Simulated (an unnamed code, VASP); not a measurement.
# Cross-check of HfO2 between VASP and the unnamed code, part 2 of 2

Aim: how closely do two programs agree when they are given the same cell, functional and k mesh? The cell is taken from a series of runs on this material, whose earlier steps may have relaxed, scaled, displaced or heated it; both programs get it as it stands.

VASP 6.6.1 and the unnamed code.

So far: Set-up; VASP: zone-centre phonons, PBEsol.

## (2) VASP: zone-centre phonons, PBEsol (continued)

Level of this step: PBEsol; plane waves and PAW (O, Hf_pv) (VASP).

Numbers of over 12 decimals in the logs are rounded to 6 here.

Parts of OUTCAR (step 2):

```text
ion  position               nearest neighbor table
   1  0.250  0.250  0.250-   3 2.16   3 2.16   3 2.16   3 2.16
   2  0.750  0.750  0.750-   3 2.16   3 2.16   3 2.16   3 2.16
   3  0.000  0.000  0.000-   2 2.16   1 2.16   2 2.16   1 2.16   2 2.16   2 2.16   1 2.16   1 2.16

  LATTYP: Found a body centered tetragonal cell.
 ALAT       =     3.4956663263
 C/A-ratio  =     1.4547431347

 Subroutine GETGRP returns: Found 16 space group operations
 (whereof 16 operations were pure point group operations)

The static configuration has the point symmetry D_4h.

 Found     59 irreducible k-points:

   k-points           NKPTS =     59   k-points in BZ     NKDIM =     59   number of bands    NBANDS=     17

   dimension x,y,z NGX =    28 NGY =   28 NGZ =   28
   dimension x,y,z NGXF=    56 NGYF=   56 NGZF=   56

   ENCUT  =  600.0 eV  44.10 Ry    6.64 a.u.   7.08  7.08  6.98*2*pi/ulx,y,z

   NELECT =      22.0000    total number of electrons

 k-points in reciprocal lattice and weights: Automatic mesh
   0.00000000  0.00000000  0.00000000       0.002
   0.12500000  0.00000000  0.00000000       0.016
   0.25000000  0.00000000  0.00000000       0.016
   0.37500000  0.00000000  0.00000000       0.016
   0.50000000  0.00000000  0.00000000       0.008
   0.12500000  0.12500000  0.00000000       0.004
   0.25000000  0.12500000  0.00000000       0.016
   0.37500000  0.12500000  0.00000000       0.016
   0.50000000  0.12500000  0.00000000       0.016
[...]
-0.37500000  0.12500000  0.50000000       0.008
  -0.25000000  0.25000000  0.50000000       0.004

 average (electrostatic) potential at core
       1 -69.2126       2 -69.2126       3 -36.4382

  Total        1.8524239      1.8524239     -0.8797592      0.0000000      0.0000000     -0.0000000
  in kB       95.5222884     95.5222884    -45.3657559      0.0000000      0.0000000     -0.0000000
  external PRESSURE =      48.5596070 kB  Pullay stress =       0.0000000 kB

  energy-cutoff  :      600.00
  volume of cell :       31.07
      direct lattice vectors                 reciprocal lattice vectors
     0.000000000  2.471809364  2.542648295    -0.202280972  0.202280972  0.196645364
     2.471809364  0.000000000  2.542648295     0.202280972 -0.202280972  0.196645364
     2.471809364  2.471809364  0.000000000     0.202280972  0.202280972 -0.196645364

 POSITION                                       TOTAL-FORCE (eV/Angst)
 -----------------------------------------------------------------------------------
      1.23590      1.23590      1.27132        -0.000000     -0.000000     -0.000000
      3.70771      3.70771      3.81397         0.000000      0.000000      0.000000
      0.00000      0.00000      0.00000         0.000000      0.000000     -0.000000
 -----------------------------------------------------------------------------------
    total drift:                                0.000000      0.000000      0.000000

 MACROSCOPIC STATIC DIELECTRIC TENSOR (including local field effects in DFT)
 ------------------------------------------------------
           5.247034     0.000000    -0.000000
           0.000000     5.247034     0.000000
          -0.000000    -0.000000     5.448904
 ------------------------------------------------------

 PIEZOELECTRIC TENSOR (including local field effects)  for field in x, y, z        (C/m^2)
          XX          YY          ZZ          XY          YZ          ZX
  --------------------------------------------------------------------------------
  x     0.00000     0.00000     0.00000     0.00000     0.00000     0.00000
  y     0.00000     0.00000     0.00000     0.00000     0.00000     0.00000
  z     0.00000     0.00000     0.00000     0.00000     0.00000     0.00000

 BORN EFFECTIVE CHARGES (including local field effects) (in |e|, cummulative output)
 ---------------------------------------------------------------------------------
 ion    1
    1    -2.73555     0.00000     0.00000
    2     0.00000    -2.73555     0.00000
    3     0.00000     0.00000    -2.83567
 ion    2
    1    -2.73555     0.00000     0.00000
    2     0.00000    -2.73555     0.00000
    3     0.00000     0.00000    -2.83567
 ion    3
    1     5.47109     0.00000     0.00000
    2     0.00000     5.47109     0.00000
    3     0.00000     0.00000     5.67133

 Eigenvectors and eigenvalues of the dynamical matrix
 ----------------------------------------------------

   1 f  =   18.640369 THz   117.120892 2PiTHz  621.775779 cm-1    77.090337 meV
             X         Y         Z           dx          dy          dz
      1.235905  1.235905  1.271324    -0.694681   -0.131981   -0.000000
      3.707714  3.707714  3.813972     0.694681    0.131981    0.000000
      0.000000  0.000000  0.000000     0.000000    0.000000    0.000000

   2 f  =   18.640369 THz   117.120892 2PiTHz  621.775779 cm-1    77.090337 meV
             X         Y         Z           dx          dy          dz
      1.235905  1.235905  1.271324    -0.131981    0.694681    0.000000
      3.707714  3.707714  3.813972     0.131981   -0.694681   -0.000000
      0.000000  0.000000  0.000000     0.000000    0.000000    0.000000

   3 f  =   17.177577 THz   107.929898 2PiTHz  572.982287 cm-1    71.040717 meV
             X         Y         Z           dx          dy          dz
      1.235905  1.235905  1.271324    -0.000000    0.000000    0.707107
      3.707714  3.707714  3.813972     0.000000    0.000000   -0.707107
      0.000000  0.000000  0.000000    -0.000000    0.000000    0.000000

   4 f  =    7.976452 THz    50.117526 2PiTHz  266.065798 cm-1    32.987940 meV
             X         Y         Z           dx          dy          dz
      1.235905  1.235905  1.271324     0.651278   -0.000000   -0.000000
      3.707714  3.707714  3.813972     0.651278   -0.000000    0.000000
      0.000000  0.000000  0.000000    -0.389454    0.000000    0.000000

   5 f  =    7.976452 THz    50.117526 2PiTHz  266.065798 cm-1    32.987940 meV
             X         Y         Z           dx          dy          dz
      1.235905  1.235905  1.271324    -0.000000   -0.651278   -0.000000
      3.707714  3.707714  3.813972    -0.000000   -0.651278   -0.000000
      0.000000  0.000000  0.000000     0.000000    0.389454    0.000000

   6 f  =    7.859508 THz    49.382744 2PiTHz  262.164963 cm-1    32.504298 meV
             X         Y         Z           dx          dy          dz
      1.235905  1.235905  1.271324     0.000000    0.000000   -0.651194
      3.707714  3.707714  3.813972     0.000000    0.000000   -0.651194
      0.000000  0.000000  0.000000     0.000000   -0.000000    0.389734

   7 f/i=    0.001466 THz     0.009209 2PiTHz    0.048889 cm-1     0.006061 meV
             X         Y         Z           dx          dy          dz
      1.235905  1.235905  1.271324    -0.000000   -0.000000    0.275583
      3.707714  3.707714  3.813972    -0.000000   -0.000000    0.275583
      0.000000  0.000000  0.000000    -0.000000   -0.000000    0.920928

   8 f/i=    0.003910 THz     0.024567 2PiTHz    0.130420 cm-1     0.016170 meV
             X         Y         Z           dx          dy          dz
      1.235905  1.235905  1.271324     0.274852    0.017129    0.000000
      3.707714  3.707714  3.813972     0.274852    0.017129    0.000000
      0.000000  0.000000  0.000000     0.919263    0.057289    0.000000

   9 f/i=    0.003910 THz     0.024567 2PiTHz    0.130420 cm-1     0.016170 meV
             X         Y         Z           dx          dy          dz
      1.235905  1.235905  1.271324     0.017129   -0.274852   -0.000000
      3.707714  3.707714  3.813972     0.017129   -0.274852   -0.000000
      0.000000  0.000000  0.000000     0.057289   -0.919263   -0.000000

 MACROSCOPIC STATIC DIELECTRIC TENSOR IONIC CONTRIBUTION
 ------------------------------------------------------
          24.713119    -0.000000     0.000000
          -0.000000    24.713119    -0.000000
           0.000000    -0.000000    27.327527
 ------------------------------------------------------

 ELASTIC MODULI CONTR FROM IONIC RELAXATION (kBar)
 Direction    XX          YY          ZZ          XY          YZ          ZX
 --------------------------------------------------------------------------------
 XX           0.0000      0.0000      0.0000      0.0000      0.0000      0.0000
 YY           0.0000      0.0000      0.0000      0.0000      0.0000      0.0000
 ZZ           0.0000      0.0000      0.0000      0.0000      0.0000      0.0000
 XY           0.0000      0.0000      0.0000   -403.9152     -0.0000      0.0000
 YZ           0.0000      0.0000      0.0000     -0.0000   -399.7655      0.0000
 ZX           0.0000      0.0000      0.0000      0.0000      0.0000   -385.3191
 --------------------------------------------------------------------------------

 PIEZOELECTRIC TENSOR IONIC CONTR  for field in x, y, z        (C/m^2)
          XX          YY          ZZ          XY          YZ          ZX
  --------------------------------------------------------------------------------
  x     0.00000     0.00000     0.00000    -0.00000     0.00000    -0.00000
  y     0.00000     0.00000     0.00000     0.00000     0.00000    -0.00000
  z     0.00000     0.00000     0.00000     0.00000     0.00000    -0.00000
```

## (3) the unnamed code: zone-centre phonons, PBEsol

The unnamed code runs on its PAW soft_1 files.

The same cell, functional and mesh now go to the unnamed code, which takes its cutoff from its data sets.

File input.yaml:

```yaml
crystal:
  lattice:
    - [0.0, 2.4718093641, 2.5426482947]
    - [2.4718093641, 0.0, 2.5426482947]
    - [2.4718093641, 2.4718093641, 0.0]
  atoms:
    - { symbol: O, position: [0.25, 0.25, 0.25] }
    - { symbol: O, position: [0.75, 0.75, 0.75] }
    - { symbol: Hf, position: [0.0, 0.0, 0.0] }
kpoints:
  mp_grid: { grid: [8, 8, 8] }
hamiltonian:
  xc: pbesol
  pseudopotentials: { kind: paw, paw: { folder: soft_1 }, xc_functional: pbe }
scf:
  occupations: { method: fixed }
output:
  eigenvalues: true
phonons:
  method: dfpt
  dielectric: true
  rigid_motions: translations
```

Command:

```sh
dft run input.yaml --threads 4 --pin off --max-ram 10240MiB --backend cpu --events-out ev --progress --plain --runs-dir out
```

Log:

```text
Engine: dft, x86_64-unknown-linux-gnu
Pseudopotentials: kind: paw
Pseudopotential: O, paw, valence charge 6, recommended cutoff 420 eV (normal), soft_1/O.paw
Pseudopotential: Hf, paw, valence charge 26, recommended cutoff 420 eV (normal), soft_1/Hf.paw
Functional definition: PBEsol
  exchange = pbesol_x
  correlation = pbesol_c
Crystal: 3 atoms, lattice volume = 31.070 Å³
Basis set: ecut = 420 eV, 609 PW (Γ), exchange–correlation on 48×48×48 points (8 copies of the dense FFT grid, shifted against one another)
Bands: 23, of which v1, the nominal top of the filled ones, is band 19 counted from 1 (18 counted from 0)
Symmetry: 16 space group operations
k-points: 260 of 512 (irreducible under 1 space group operation, time reversal used)
Non-local potential: O, projectors of the file, l = 0: 2, l = 1: 2, l = 2: 1
Non-local potential: Hf, projectors of the file, l = 0: 3, l = 1: 2, l = 2: 2, l = 3: 3
PAW form: soft (Blöchl's): semilocal exchange-correlation on the pseudo side does not see the compensation charge
PAW frozen core: O, regenerated for the run's functional, and the local potential with it (the file was generated under x = pbe(κ = 0.804, μ = 0.219515), c = pbe(β = 0.066725))
PAW frozen core: Hf, regenerated for the run's functional, and the local potential with it (the file was generated under x = pbe(κ = 0.804, μ = 0.219515), c = pbe(β = 0.066725))
PAW one-centre angular grid: O, 110 points (default); XC on 64 Gauss nodes
PAW one-centre angular grid: Hf, 590 points (default); XC on 64 Gauss nodes
Initial density: superposition of atomic densities (chi_scale 0.1, normalization cell, long waves kept (reshape's long-wave potential 0.00 eV rms))
Initial wavefunctions: pseudopotential atomic-orbital guess
Functional: x = pbesol(κ = 0.804, μ = 0.123457), c = pbesol(β = 0.046)
SCF iter   1: F=—  HF=-16726.392234 eV  |F-HF|=—  |Δ(HF+E_count)|=         —  Δρ=9.07e-2  dr2=1.91e0  ethr=3.10e-3  ⟨swp⟩=4.1  Hψ=19831  notcnv=0  defer=488
preconditioner: auto → none  [insulator: Δε(μ)=2.868 eV  Ē_g=19.451 eV  n_scr=14 (ndim 8)  ℏωp=40.0 eV  f_vac=0.000  ε∞_Penn≈5.2]
SCF iter   2: F=—  HF=-16725.871351 eV  |F-HF|=—  |Δ(HF+E_count)|=   5.21e-1  Δρ=3.59e-2  dr2=3.32e-1  ethr=3.10e-3  ⟨swp⟩=2.2  Hψ=13993  notcnv=0  defer=471
SCF iter   3: F=—  HF=-16725.813204 eV  |F-HF|=—  |Δ(HF+E_count)|=   5.81e-2  Δρ=2.61e-2  dr2=1.14e-1  ethr=8.74e-4  ⟨swp⟩=2.0  Hψ=10401  notcnv=0  defer=520
SCF iter   4: F=—  HF=-16725.793923 eV  |F-HF|=—  |Δ(HF+E_count)|=   1.93e-2  Δρ=5.68e-3  dr2=4.95e-3  ethr=3.00e-4  ⟨swp⟩=2.7  Hψ=11850  notcnv=0  defer=520
SCF iter   5: F=—  HF=-16725.796732 eV  |F-HF|=—  |Δ(HF+E_count)|=   2.81e-3  Δρ=2.66e-3  dr2=7.29e-4  ethr=1.30e-5  ⟨swp⟩=2.0  Hψ=12012  notcnv=0  defer=520
SCF iter   6: F=—  HF=-16725.797080 eV  |F-HF|=—  |Δ(HF+E_count)|=   3.48e-4  Δρ=2.17e-4  dr2=4.68e-6  ethr=1.92e-6  ⟨swp⟩=2.0  Hψ=9881  notcnv=0  defer=520
SCF iter   7: F=—  HF=-16725.797077 eV  |F-HF|=—  |Δ(HF+E_count)|=   2.40e-6  Δρ=1.62e-5  dr2=5.89e-8  ethr=1.23e-8  ⟨swp⟩=2.2  Hψ=10929  notcnv=0
SCF iter   8: F=—  HF=-16725.797076 eV  |F-HF|=—  |Δ(HF+E_count)|=   1.61e-6  Δρ=1.97e-6  dr2=5.25e-10  ethr=1.55e-10  ⟨swp⟩=2.1  Hψ=10996  notcnv=0
SCF iter   9: F=-16725.797076 eV  HF=-16725.797076 eV  |F-HF|=7.28e-12  |Δ(HF+E_count)|=  7.68e-10  Δρ=2.82e-7  dr2=1.18e-11  ethr=1.00e-12  ⟨swp⟩=8.8  Hψ=41040  notcnv=0
SCF 1 converged in 9 iterations: F = -16725.797076 eV  dr2 = 1.18e-11
  greatest PAW one-centre occupation: 0.999 electrons in one spin orbital (limit 2), on the Hf atom at site 2 (counted from 0), in its partial waves of l = 3
NSCF: frozen V_eff on 3 k-points
DFPT response loops at Γ: preconditioner auto → none (the input reference at scf.mixing.eps_inf says where Resta's filter doesn't serve); β = 0.50; Broyden in place of MSR1
SCF converged after 9 iterations
Free energy (F): -16725.797076 eV
Harris-Foulkes:  -16725.797076 eV  (|F-HF|=7.28e-12)
Internal energy: -16725.797076 eV  (E = F + TS)
E sigma→0 (E₀):  -16725.797076 eV
Fermi energy:    15.723393 eV
--- Per-component energies (eV) ---
  E_band       = 39.568350
  E_kinetic    = 745.825135
  E_local      = -6839.948878  (includes V_loc(G=0)·N_el)
  E_nonlocal   = 177.104151
  E_hartree    = 3273.961362
  E_xc         = -406.920654
  E_vxc        = -437.452377  (∫ρ·V_xc dr)
  E_paw        = -7893.736685  (= ΣΔE_a)
  E_vpaw       = -153.883876  (= ΣTr[D̂ρ^β])
  E_aug_tail   = 0.001678  (compensation charges beyond the density's cutoff)
  E_ewald      = -5783.404817
  E_core_change = 1.321632  (= ΣΔE_core)
  E_smearing   = -0.000000  (= −TS)
  E_closure    = -0.000000  (closes the sum)
  Σ components = -16725.797076   (vs F -16725.797076, Δ=0.00e0)
--- Band table (eV; the first three rows and the last of 260) ---
  k-point 0: bands = [... 15 lower, 9.8720, 14.7096, 15.0916, 15.0916, 19.2653, 19.6420, 21.6091, 26.5654]
  k-point 1: bands = [... 15 lower, 10.3341, 14.3415, 14.6799, 14.7672, 19.6262, 19.9429, 22.2097, 25.8081]
  k-point 2: bands = [... 15 lower, 11.4217, 13.5113, 14.0389, 14.1794, 20.1961, 20.3482, 22.7877, 25.2317]
  k-point 259: bands = [... 15 lower, 12.3886, 12.7405, 13.6852, 13.7135, 20.2131, 20.3445, 22.9764, 24.5329]
--- Phonons (Γ-DFPT): 4 representative perturbations + reference, on 260 of 512 k-points (Σ response iterations 16) ---
  k mesh reduced under 1 symmetry operation, with k and −k counted as one. Each operation leaves every solved perturbation unchanged. A smaller set is not considered because the run solves the response to a homogeneous field
  ASR residual: 7.375e-5 → 0.000e0 eV/Å²; symmetrization residual: 2.144e-5 eV/Å²
  ASR residual per site (eV/Å²): 7.37e-5 7.37e-5 5.76e-5
  Γ frequencies (cm⁻¹): 0.00 0.00 0.00 265.31 268.61 268.61 576.49 624.15 624.15
  ε∞ (high-frequency dielectric tensor):
        5.310144     0.000000     0.000000
        0.000000     5.310144     0.000000
        0.000000     0.000000     5.515819
  ε⁰ (static dielectric tensor: ions relaxed, cell fixed):
       29.893982    -0.000000    -0.000000
       -0.000000    29.893982    -0.000000
       -0.000000    -0.000000    32.639483
  ε⁰ − ε∞ (ionic part):
       24.583839    -0.000000    -0.000000
       -0.000000    24.583839    -0.000000
       -0.000000    -0.000000    27.123664
  softest optical mode at Γ: 265.31 cm⁻¹; the repairs (sum rule, projections) moved no ω² at Γ by more than (2.13 cm⁻¹)²
  Born effective charges Z* (e; rows j = field, columns β = displacement):
    site 0:
        -2.75632    0.00000    0.00000
         0.00000   -2.75632    0.00000
         0.00000   -0.00000   -2.85962
    site 1:
        -2.75632    0.00000    0.00000
         0.00000   -2.75632    0.00000
         0.00000    0.00000   -2.85962
    site 2:
         5.51265    0.00000    0.00000
         0.00000    5.51265    0.00000
         0.00000    0.00000    5.71924
  Z* charge neutrality: 1.274e-5 e pre-enforcement
  k-mesh period / interband length: 28.4 Å / 1.37 Å = 20.66 at k = (0.0000, 0.0000, 0.0000), direct gap 4.174 eV — 14 or more, which is no proof of convergence
  optical modes at Γ without the LO–TO term, one row a degenerate level:
      ω (cm⁻¹)  modes    IR ((D/Å)²/amu)
        265.31      1            27.8119
        268.61      2            51.6779
        576.49      1             0.0000
        624.15      2             0.0000
  optical modes at Γ + LO–TO along q̂ = [1.0000, 0.0000, 0.0000]:
      ω (cm⁻¹)  modes    IR ((D/Å)²/amu)
        265.31      1            27.8119
        268.61      1            25.8389
[...]
optical modes at Γ + LO–TO along q̂ = [0.0000, 1.0000, 0.0000]:
      ω (cm⁻¹)  modes    IR ((D/Å)²/amu)
[...]
268.61      1            25.8389
        576.49      1             0.0000
        624.15      2             0.0000
        637.32      1            25.8389
  optical modes at Γ + LO–TO along q̂ = [0.0000, 0.0000, 1.0000]:
      ω (cm⁻¹)  modes    IR ((D/Å)²/amu)
        268.61      2            51.6779
        576.49      1             0.0000
        624.15      2             0.0000
        645.38      1            27.8119
```

Elapsed: 26 s, on 4 threads of Intel Xeon Platinum 8559C (Emerald Rapids), shared host; peak memory 1 GiB.

In the SCF lines HF is the Harris–Foulkes energy and dr2 the Hartree energy of the density residual, in eV; the loop may stop once dr2 is under the threshold and the program's other checks hold. Hψ counts applications of the Hamiltonian.

## (4) Side by side

Known differences besides the potentials themselves: fixed occupations in the unnamed code, narrow Gaussian smearing in VASP; the data sets hold 38 valence electrons in the unnamed code (on its PAW soft_1 files) and 22 in VASP; the cutoff is 420 eV in the unnamed code and 600 eV in VASP; the unnamed code makes its cores anew for this functional, VASP keeps those of its PBE data sets. Total energies have different zeros and are not compared.

Compared:

```
                                     quantity  unnamed  VASP  difference
                                        ε∞ xx    5.31   5.25     +1.20 %
                                        ε∞ yy    5.31   5.25     +1.20 %
                                        ε∞ zz    5.52   5.45     +1.23 %
 Born charge of O1 (mean of the diagonal) (e)   -2.79  -2.77       -0.02
Born charge of Hf3 (mean of the diagonal) (e)    5.58   5.54       +0.04
                        optical mode 1 (cm⁻¹)   265.3  262.2     +1.20 %
                   optical mode 2 to 3 (cm⁻¹)   268.6  266.1     +0.96 %
                        optical mode 4 (cm⁻¹)   576.5  573.0     +0.61 %
                   optical mode 5 to 6 (cm⁻¹)   624.1  621.8     +0.38 %
```

Modes are paired by rising frequency, not by their patterns, so a pair may set unlike modes beside each other; they are those without the splitting of longitudinal modes.

## (5) Results

| Property | Result |
| --- | --- |
| r.m.s. difference of the optical zone-centre modes, each program's sorted by frequency (zone-centre phonons, PBEsol) | 2.8 cm⁻¹ |
| difference in ε∞ zz (zone-centre phonons, PBEsol) | +1.2 % |

The r.m.s. difference of the optical zone-centre modes, each program's sorted by frequency is 2.8 cm⁻¹ (zone-centre phonons, PBEsol). The data sets hold unlike numbers of valence electrons (38 in the unnamed code and 22 in VASP), so part of the differences may come from the potentials. Among the rows given in per cent, the largest difference of the zone-centre phonons, PBEsol pair is in ε∞ zz, +1.2 %. How closely two codes agree says nothing of how well the functional describes the real material.

[Lines on the potential files, build, host, timing and source positions are cut from VASP's logs without a mark.]

[Logs are printed without paths, hosts, clocks, repeated set-up lines and the standing remarks that a program may print on its own settings, such as how far it seeks lower states.]

[Hosts, paths, dates, database ids (printed as entryN), source tags and the programs' standing remarks are cut or masked in the printed files.]

[VASP runs that did not converge can be left out without a line of their own.]
